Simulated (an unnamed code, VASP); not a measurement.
# Cross-check of BPO4 between VASP and the unnamed code, part 2 of 3

One calculation is typed for both programs; each brings its own data sets. How far apart do they land? The cell is taken from a series of runs on this material, whose earlier steps may have relaxed, scaled, displaced or heated it; both programs get it as it stands.

VASP 6.6.1 and the unnamed code.

So far: Starting point; the unnamed code: dielectric response, LDA.

## (3) VASP: dielectric response, LDA

Level of this step: LDA; plane waves and PAW (B, P, O) (VASP).

The same cell, functional (in two slightly different forms) and mesh now go to VASP, with its own data sets.

Lines of VASP's logs that name or quote its potential files are left out.

Contents of INCAR:

```
SYSTEM = BPO4
PREC = Accurate
ENCUT = 520
EDIFF = 1E-08
NELM = 120
ISMEAR = 0
SIGMA = 0.01
LREAL = .FALSE.
ALGO = Normal
GGA = CA
NBANDS = 22
LORBIT = 11
LWAVE = .FALSE.
LCHARG = .FALSE.
ISIF = 2
LEPSILON = .TRUE.
LASPH = .TRUE.
GGA_COMPAT = .FALSE.
EFERMI = MIDGAP
KPAR = 2
```

Contents of POSCAR:

```
BPO4
1.0
   -2.1565018785      2.1565018785      3.3111839147
    2.1565018785     -2.1565018785      3.3111839147
    2.1565018785      2.1565018785     -3.3111839147
B P O
1 1 4
Direct
    0.2500000000      0.7500000000      0.5000000000
    0.0000000000      0.0000000000      0.0000000000
    0.2686700896      0.3867638197      0.4013782969
    0.6132361803      0.0146144771      0.8819062699
    0.9853855229      0.8672917928      0.5986217031
    0.1327082072      0.7313299104      0.1180937301
```

Contents of KPOINTS:

```
Automatic mesh
0
Gamma
6 6 6
0 0 0
```

PAW data sets: B, P and O (LDA family, release 64).

Run with:

```console
$ mpirun -np 2 vasp_std
```

Numbers of over 12 decimals in the logs are rounded to 6 here.

Log:

```text
[banner, memory and clock lines left out]
running    2 mpi-ranks, on    1 nodes
 distrk:  each k-point on    1 cores,    2 groups
 distr:  one band on    1 cores,    1 groups

 POSCAR found type information on POSCAR B P O
 POSCAR found :  3 types and       6 ions
 LDA part: xc-table for (Slater(with rela. corr.)+CA(PZ))
 , standard interpolation
 POSCAR, INCAR and KPOINTS ok, starting setup
 FFT: planning ... GRIDC
 FFT: planning ... GRID_SOFT
 FFT: planning ... GRID
 WAVECAR not read
 entering main loop
       N       E                     dE             d eps       ncg     rms          rms(c)
DAV:   1     0.174206895150E+03    0.17421E+03   -0.17605E+04  1592   0.136E+03
DAV:   2    -0.467906060238E+02   -0.22100E+03   -0.21374E+03  2124   0.316E+02
DAV:   3    -0.557021887302E+02   -0.89116E+01   -0.88779E+01  2010   0.667E+01
DAV:   4    -0.557837701744E+02   -0.81581E-01   -0.81526E-01  1974   0.715E+00
DAV:   5    -0.557849324840E+02   -0.11623E-02   -0.11622E-02  2010   0.845E-01    0.243E+01
DAV:   6    -0.509023107221E+02    0.48826E+01   -0.16377E+01  1980   0.280E+01    0.114E+01
DAV:   7    -0.508219105133E+02    0.80400E-01   -0.63445E-01  2016   0.536E+00    0.400E+00
DAV:   8    -0.507789408547E+02    0.42970E-01   -0.41085E-02  2004   0.165E+00    0.963E-01
DAV:   9    -0.507752588637E+02    0.36820E-02   -0.59209E-03  2004   0.583E-01    0.174E-01
DAV:  10    -0.507753189210E+02   -0.60057E-04   -0.27168E-04  1950   0.112E-01    0.102E-01
DAV:  11    -0.507753307572E+02   -0.11836E-04   -0.20786E-05  2010   0.372E-02    0.340E-02
DAV:  12    -0.507753324073E+02   -0.16501E-05   -0.32205E-06  1950   0.130E-02    0.228E-03
DAV:  13    -0.507753325125E+02   -0.10519E-06   -0.39788E-07  1974   0.483E-03    0.181E-03
DAV:  14    -0.507753325070E+02    0.54984E-08   -0.55232E-08  1998   0.179E-03
   1 F= -.50775333E+02 E0= -.50775333E+02  d E =0.000000E+00
 Linear response reoptimize wavefunctions to high precision
DAV:   1    -0.507753325077E+02   -0.63665E-09   -0.26358E-09  1404   0.385E-04
DAV:   2    -0.507753325076E+02    0.41837E-10   -0.20302E-10  1290   0.111E-04
 Linear response G [H, r] |phi>, progress :
  Direction:   1
       N       E                     dE             d eps       ncg     rms
RMM:   1    -0.127996261304E+03   -0.12800E+03    0.88613E+01  3764   0.102E+02
RMM:   2    -0.115198331759E+03    0.12798E+02   -0.95098E+00  2718   0.219E+01
RMM:   3    -0.115291762010E+03   -0.93430E-01   -0.17630E-01  2832   0.253E+00
RMM:   4    -0.115293807888E+03   -0.20459E-02   -0.42928E-03  2970   0.353E-01
RMM:   5    -0.115293739126E+03    0.68762E-04   -0.18249E-04  3008   0.597E-02
RMM:   6    -0.115293718274E+03    0.20852E-04    0.16758E-04  3018   0.114E-02
RMM:   7    -0.115293712587E+03    0.56868E-05    0.22784E-04  3019   0.376E-03
RMM:   8    -0.115293711083E+03    0.15040E-05    0.24311E-04  2812   0.244E-03
RMM:   9    -0.115293711272E+03   -0.18893E-06    0.24275E-04  2423   0.224E-03
RMM:  10    -0.115293712593E+03   -0.13206E-05    0.24644E-04  2196   0.221E-03
RMM:  11    -0.115293716788E+03   -0.41955E-05    0.15245E-04  2164   0.221E-03
 Linear response G [H, r] |phi>, progress :
  Direction:   2
       N       E                     dE             d eps       ncg     rms
RMM:   1    -0.127932109173E+03   -0.12793E+03    0.91585E+01  3763   0.102E+02
RMM:   2    -0.114963896482E+03    0.12968E+02   -0.93664E+00  2713   0.218E+01
RMM:   3    -0.115062527120E+03   -0.98631E-01   -0.16422E-01  2845   0.250E+00
RMM:   4    -0.115065368035E+03   -0.28409E-02   -0.37183E-03  2973   0.352E-01
RMM:   5    -0.115065367252E+03    0.78289E-06   -0.22259E-04  2989   0.591E-02
RMM:   6    -0.115065362020E+03    0.52325E-05   -0.25169E-05  3011   0.114E-02
RMM:   7    -0.115065359390E+03    0.26296E-05    0.48767E-06  3017   0.379E-03
RMM:   8    -0.115065358729E+03    0.66084E-06    0.11972E-05  2794   0.249E-03
RMM:   9    -0.115065358748E+03   -0.19274E-07    0.13360E-05  2410   0.229E-03
RMM:  10    -0.115065358737E+03    0.11728E-07    0.23280E-05  2198   0.226E-03
RMM:  11    -0.115065353780E+03    0.49563E-05   -0.11370E-04  2161   0.226E-03
 Linear response G [H, r] |phi>, progress :
  Direction:   3
       N       E                     dE             d eps       ncg     rms
RMM:   1    -0.128328368348E+03   -0.12833E+03    0.82873E+01  3758   0.101E+02
RMM:   2    -0.115134814521E+03    0.13194E+02   -0.89766E+00  2721   0.212E+01
RMM:   3    -0.115221003210E+03   -0.86189E-01   -0.14929E-01  2817   0.240E+00
RMM:   4    -0.115223261159E+03   -0.22579E-02   -0.28538E-03  2979   0.332E-01
RMM:   5    -0.115223296070E+03   -0.34911E-04   -0.13199E-04  2998   0.557E-02
RMM:   6    -0.115223296751E+03   -0.68148E-06   -0.14855E-05  3009   0.107E-02
RMM:   7    -0.115223296606E+03    0.14528E-06   -0.10278E-05  3013   0.368E-03
RMM:   8    -0.115223296573E+03    0.32732E-07   -0.96825E-06  2774   0.246E-03
RMM:   9    -0.115223296573E+03    0.92413E-10   -0.91715E-06  2410   0.228E-03
RMM:  10    -0.115223296616E+03   -0.42985E-07   -0.97738E-06  2192   0.226E-03
RMM:  11    -0.115223296615E+03    0.72095E-09   -0.21158E-05  2162   0.226E-03
 Linear response to external field (no local field effect), progress :
  Direction:   1
       N       E                     dE             d eps       ncg     rms          rms(c)
[...]
RMM:   4    -0.318027150173E+00   -0.19905E-05   -0.31185E-06  2874   0.846E-03
RMM:   5    -0.318027212317E+00   -0.62144E-07   -0.12752E-07  2825   0.156E-03
RMM:   6    -0.318027215359E+00   -0.30414E-08   -0.34670E-08  2481   0.374E-04
 change of polarisation eV/A/(eV/A) component  1 :     0.636     0.013    -0.023
 dielectric tensor                  component  1 :     2.869     0.039    -0.068
 Linear response to external field (no local field effect), progress :
  Direction:   2
       N       E                     dE             d eps       ncg     rms          rms(c)
RMM:   1    -0.310567176150E+00   -0.31057E+00   -0.84931E-01  2944   0.305E+00
RMM:   2    -0.313615038143E+00   -0.30479E-02   -0.69781E-03  2734   0.478E-01
RMM:   3    -0.313680114806E+00   -0.65077E-04   -0.10035E-04  2807   0.520E-02
RMM:   4    -0.313681877235E+00   -0.17624E-05   -0.30520E-06  2906   0.816E-03
RMM:   5    -0.313681923665E+00   -0.46430E-07   -0.18411E-07  2837   0.152E-03
RMM:   6    -0.313681925011E+00   -0.13464E-08   -0.51166E-08  2461   0.366E-04
 change of polarisation eV/A/(eV/A) component  2 :     0.013     0.627    -0.023
 dielectric tensor                  component  2 :     0.039     2.843    -0.067
 Linear response to external field (no local field effect), progress :
  Direction:   3
       N       E                     dE             d eps       ncg     rms          rms(c)
RMM:   1    -0.302996350678E+00   -0.30300E+00   -0.80726E-01  2912   0.299E+00
RMM:   2    -0.306753547189E+00   -0.37572E-02   -0.69478E-03  2745   0.482E-01
RMM:   3    -0.306828306165E+00   -0.74759E-04   -0.10013E-04  2818   0.520E-02
RMM:   4    -0.306830133185E+00   -0.18270E-05   -0.30517E-06  2904   0.817E-03
RMM:   5    -0.306830185708E+00   -0.52523E-07   -0.15348E-07  2847   0.150E-03
RMM:   6    -0.306830187441E+00   -0.17331E-08   -0.37277E-08  2474   0.357E-04
 change of polarisation eV/A/(eV/A) component  3 :    -0.023    -0.023     0.614
 dielectric tensor                  component  3 :    -0.068    -0.067     2.803
 Linear response to external field, progress :
  Direction:   1
       N       E                     dE             d eps       ncg     rms          rms(c)
RMM:   1    -0.312605857790E+00   -0.31261E+00   -0.85985E-01  9135   0.305E+00
RMM:   2    -0.315783788309E+00   -0.31779E-02   -0.71427E-03  8490   0.481E-01    0.123E+00
RMM:   3    -0.290445719693E+00    0.25338E-01   -0.74121E-02  8529   0.149E+00    0.584E-01
RMM:   4    -0.291004115633E+00   -0.55840E-03   -0.46696E-03  8957   0.453E-01    0.297E-01
RMM:   5    -0.298457459152E+00   -0.74533E-02   -0.35844E-03  8523   0.365E-01    0.412E-02
RMM:   6    -0.299408168056E+00   -0.95071E-03   -0.12554E-04  8994   0.786E-02    0.214E-02
RMM:   7    -0.299431461007E+00   -0.23293E-04   -0.56834E-05  8948   0.355E-02    0.374E-03
RMM:   8    -0.299462536509E+00   -0.31076E-04   -0.79383E-06  9197   0.512E-03    0.127E-03
RMM:   9    -0.299475119328E+00   -0.12583E-04   -0.32306E-06  9083   0.148E-03    0.415E-04
RMM:  10    -0.299473861614E+00    0.12577E-05    0.18331E-07  9165   0.480E-04    0.121E-04
RMM:  11    -0.299475280180E+00   -0.14186E-05   -0.27116E-07  8623   0.278E-04    0.395E-05
RMM:  12    -0.299474757846E+00    0.52233E-06   -0.49227E-07  6496   0.161E-04    0.108E-05
RMM:  13    -0.299474820227E+00   -0.62381E-07   -0.16301E-07  4831   0.133E-04    0.253E-06
 change of polarisation eV/A/(eV/A) component  1 :     0.562    -0.000     0.000
 dielectric tensor                  component  1 :     2.652    -0.000     0.000
 Linear response to external field, progress :
  Direction:   2
       N       E                     dE             d eps       ncg     rms          rms(c)
RMM:   1    -0.312606006587E+00   -0.31261E+00   -0.85985E-01  9135   0.305E+00
RMM:   2    -0.315783887600E+00   -0.31779E-02   -0.71485E-03  8493   0.481E-01    0.123E+00
RMM:   3    -0.290792839387E+00    0.24991E-01   -0.77576E-02  8522   0.149E+00    0.584E-01
RMM:   4    -0.291024188803E+00   -0.23135E-03   -0.48712E-03  8951   0.453E-01    0.297E-01
RMM:   5    -0.298466066226E+00   -0.74419E-02   -0.36718E-03  8521   0.365E-01    0.412E-02
RMM:   6    -0.299422279634E+00   -0.95621E-03   -0.26607E-04  9003   0.785E-02    0.214E-02
RMM:   7    -0.299427648379E+00   -0.53687E-05   -0.19783E-05  8947   0.355E-02    0.374E-03
RMM:   8    -0.299461851336E+00   -0.34203E-04    0.21458E-07  9191   0.511E-03    0.127E-03
RMM:   9    -0.299475107411E+00   -0.13256E-04   -0.47418E-06  9115   0.148E-03    0.415E-04
RMM:  10    -0.299474078020E+00    0.10294E-05   -0.12420E-06  9161   0.478E-04    0.120E-04
RMM:  11    -0.299475456536E+00   -0.13785E-05   -0.21602E-06  8629   0.277E-04    0.393E-05
RMM:  12    -0.299474767706E+00    0.68883E-06    0.85153E-08  6497   0.160E-04    0.108E-05
RMM:  13    -0.299474851564E+00   -0.83858E-07   -0.40515E-07  4764   0.132E-04    0.275E-06
 change of polarisation eV/A/(eV/A) component  2 :     0.000     0.562    -0.000
 dielectric tensor                  component  2 :     0.000     2.652    -0.000
 Linear response to external field, progress :
  Direction:   3
       N       E                     dE             d eps       ncg     rms          rms(c)
RMM:   1    -0.302995521554E+00   -0.30300E+00   -0.80725E-01  5503   0.299E+00
RMM:   2    -0.306753452767E+00   -0.37579E-02   -0.69459E-03  5196   0.482E-01    0.109E+00
RMM:   3    -0.293213634412E+00    0.13540E-01   -0.21765E-02  5263   0.880E-01    0.579E-01
RMM:   4    -0.296155250390E+00   -0.29416E-02   -0.45892E-03  5272   0.436E-01    0.215E-01
RMM:   5    -0.302458534133E+00   -0.63033E-02   -0.13936E-03  5324   0.233E-01    0.367E-02
RMM:   6    -0.303297761409E+00   -0.83923E-03   -0.63179E-05  5405   0.517E-02    0.794E-03
RMM:   7    -0.303370985528E+00   -0.73224E-04   -0.95182E-06  5503   0.124E-02    0.331E-03
RMM:   8    -0.303408376675E+00   -0.37391E-04   -0.88342E-07  5527   0.347E-03    0.938E-04
RMM:   9    -0.303414577843E+00   -0.62012E-05   -0.12488E-07  5573   0.144E-03    0.194E-04
RMM:  10    -0.303413316807E+00    0.12610E-05   -0.86240E-07  5372   0.342E-04    0.220E-05
RMM:  11    -0.303413293772E+00    0.23035E-07   -0.19792E-08  3493   0.147E-04    0.117E-05
RMM:  12    -0.303413211083E+00    0.82689E-07   -0.47407E-08  3005   0.134E-04    0.332E-06
 change of polarisation eV/A/(eV/A) component  3 :    -0.021    -0.008     0.569
 dielectric tensor                  component  3 :    -0.062    -0.022     2.673
 Born effective charges drift removed
```

From OUTCAR (step 3):

```text
ion  position               nearest neighbor table
   1  0.250  0.750  0.500-   5 1.45   4 1.45   6 1.45   3 1.45
   2  0.000  0.000  0.000-   4 1.53   6 1.53   3 1.53   5 1.53
   3  0.269  0.387  0.401-   1 1.45   2 1.53
   4  0.613  0.015  0.882-   1 1.45   2 1.53
   5  0.985  0.867  0.599-   1 1.45   2 1.53
   6  0.133  0.731  0.118-   1 1.45   2 1.53

  LATTYP: Found a body centered tetragonal cell.
 ALAT       =     4.3130037570
 C/A-ratio  =     1.5354421657

 Subroutine GETGRP returns: Found  4 space group operations
 (whereof  4 operations were pure point group operations)

The static configuration has the point symmetry S_4 .

 Found     36 irreducible k-points:

   k-points           NKPTS =     36   k-points in BZ     NKDIM =     36   number of bands    NBANDS=     22

   dimension x,y,z NGX =    36 NGY =   36 NGZ =   36
   dimension x,y,z NGXF=    72 NGYF=   72 NGZF=   72

   ENCUT  =  520.0 eV  38.22 Ry    6.18 a.u.   8.37  8.37  8.37*2*pi/ulx,y,z

   NELECT =      32.0000    total number of electrons

 k-points in reciprocal lattice and weights: Automatic mesh
   0.00000000  0.00000000  0.00000000       0.005
   0.16666667 -0.00000000  0.00000000       0.037
   0.33333333 -0.00000000  0.00000000       0.037
   0.50000000 -0.00000000  0.00000000       0.019
   0.16666667  0.16666667  0.00000000       0.037
   0.33333333  0.16666667  0.00000000       0.037
  -0.16666667 -0.33333333 -0.00000000       0.037
   0.50000000  0.16666667  0.00000000       0.037
  -0.16666667  0.50000000  0.00000000       0.037
[...]
-0.33333333 -0.33333333  0.33333333       0.009
   0.50000000  0.50000000  0.50000000       0.005

 average (electrostatic) potential at core
       1 -35.9830       2 -88.8281       3 -73.9108       4 -73.9108       5 -73.9108
       6 -73.9108

  Total       -0.2169978     -0.2169978     -0.1260154      0.0000000      0.0000000      0.0000000
  in kB       -5.6444663     -5.6444663     -3.2778657      0.0000001      0.0000000      0.0000000
  external PRESSURE =      -4.8555994 kB  Pullay stress =       0.0000000 kB

  energy-cutoff  :      520.00
  volume of cell :       61.59
      direct lattice vectors                 reciprocal lattice vectors
    -2.156501878  2.156501878  3.311183915     0.000000000  0.231856974  0.151003391
     2.156501878 -2.156501878  3.311183915     0.231856974  0.000000000  0.151003391
     2.156501878  2.156501878 -3.311183915     0.231856974  0.231856974  0.000000000

 POSITION                                       TOTAL-FORCE (eV/Angst)
 -----------------------------------------------------------------------------------
      2.15650      0.00000      1.65559        -0.000000      0.000000      0.000000
      0.00000      0.00000      0.00000        -0.000000      0.000000     -0.000000
      1.12024      0.61090      0.84122        -0.121923     -0.053265     -0.086953
      0.61090      3.19276     -0.84122        -0.053265      0.121923      0.086953
      1.03626      1.54560      4.15241         0.121923      0.053265     -0.086953
      1.54560     -1.03626      2.46996         0.053265     -0.121923      0.086953
 -----------------------------------------------------------------------------------
    total drift:                               -0.000001     -0.000001     -0.000000

 MACROSCOPIC STATIC DIELECTRIC TENSOR (including local field effects in DFT)
 ------------------------------------------------------
           2.651715     0.000000     0.000000
          -0.000000     2.651715    -0.000000
          -0.000000     0.000000     2.673004
 ------------------------------------------------------

 PIEZOELECTRIC TENSOR (including local field effects)  for field in x, y, z        (C/m^2)
          XX          YY          ZZ          XY          YZ          ZX
  --------------------------------------------------------------------------------
  x     0.00000     0.00000     0.00000     0.00000    -0.34922    -0.04743
  y     0.00000     0.00000    -0.00000     0.00000     0.04743    -0.34922
  z    -0.06982     0.06982     0.00000    -0.48273     0.00000     0.00000

 BORN EFFECTIVE CHARGES (including local field effects) (in |e|, cummulative output)
 ---------------------------------------------------------------------------------
 ion    1
    1     2.67724    -0.53171    -0.00000
    2     0.53171     2.67724     0.00000
    3     0.00000     0.00000     2.79968
 ion    2
    1     3.70157     0.48476    -0.00000
    2    -0.48476     3.70157     0.00000
    3     0.00000     0.00000     3.76158
 ion    3
    1    -2.10641     0.00773    -0.89412
    2    -0.01575    -1.08299     0.00005
    3    -0.86512    -0.00056    -1.64032
 ion    4
    1    -1.08299     0.01575    -0.00005
    2    -0.00773    -2.10641    -0.89412
    3     0.00056    -0.86512    -1.64032
 ion    5
    1    -2.10641     0.00773     0.89412
    2    -0.01575    -1.08299    -0.00005
    3     0.86512     0.00056    -1.64032
 ion    6
    1    -1.08299     0.01575     0.00005
    2    -0.00773    -2.10641     0.89412
    3    -0.00056     0.86512    -1.64032
```

## (4) Differences

Known differences besides the potentials themselves: the two LDA forms differ slightly; fixed occupations in the unnamed code, narrow Gaussian smearing in VASP; the cutoff is 420 eV in the unnamed code and 520 eV in VASP; VASP's log shows a relativistic correction to its local exchange, the unnamed code's none. Total energies have different zeros and are not compared.

Both answers:

```
                                    quantity  unnamed  VASP  difference
                                       ε∞ xx    2.66   2.65     +0.15 %
                                       ε∞ yy    2.66   2.65     +0.15 %
                                       ε∞ zz    2.68   2.67     +0.18 %
Born charge of B1 (mean of the diagonal) (e)    2.73   2.72       +0.01
Born charge of P2 (mean of the diagonal) (e)    3.76   3.72       +0.04
Born charge of O3 (mean of the diagonal) (e)   -1.62  -1.61       -0.01
```

(Continued in part 3 of 3.)

[Lines on the potential files, build, host, timing and source positions are cut from VASP's logs without a mark.]

[Logs are printed without paths, hosts, clocks, repeated set-up lines and the standing remarks that a program may print on its own settings, such as how far it seeks lower states.]

[Hosts, paths, dates, database ids (printed as entryN), source tags and the programs' standing remarks are cut or masked in the printed files.]

[VASP runs that did not converge can be left out without a line of their own.]
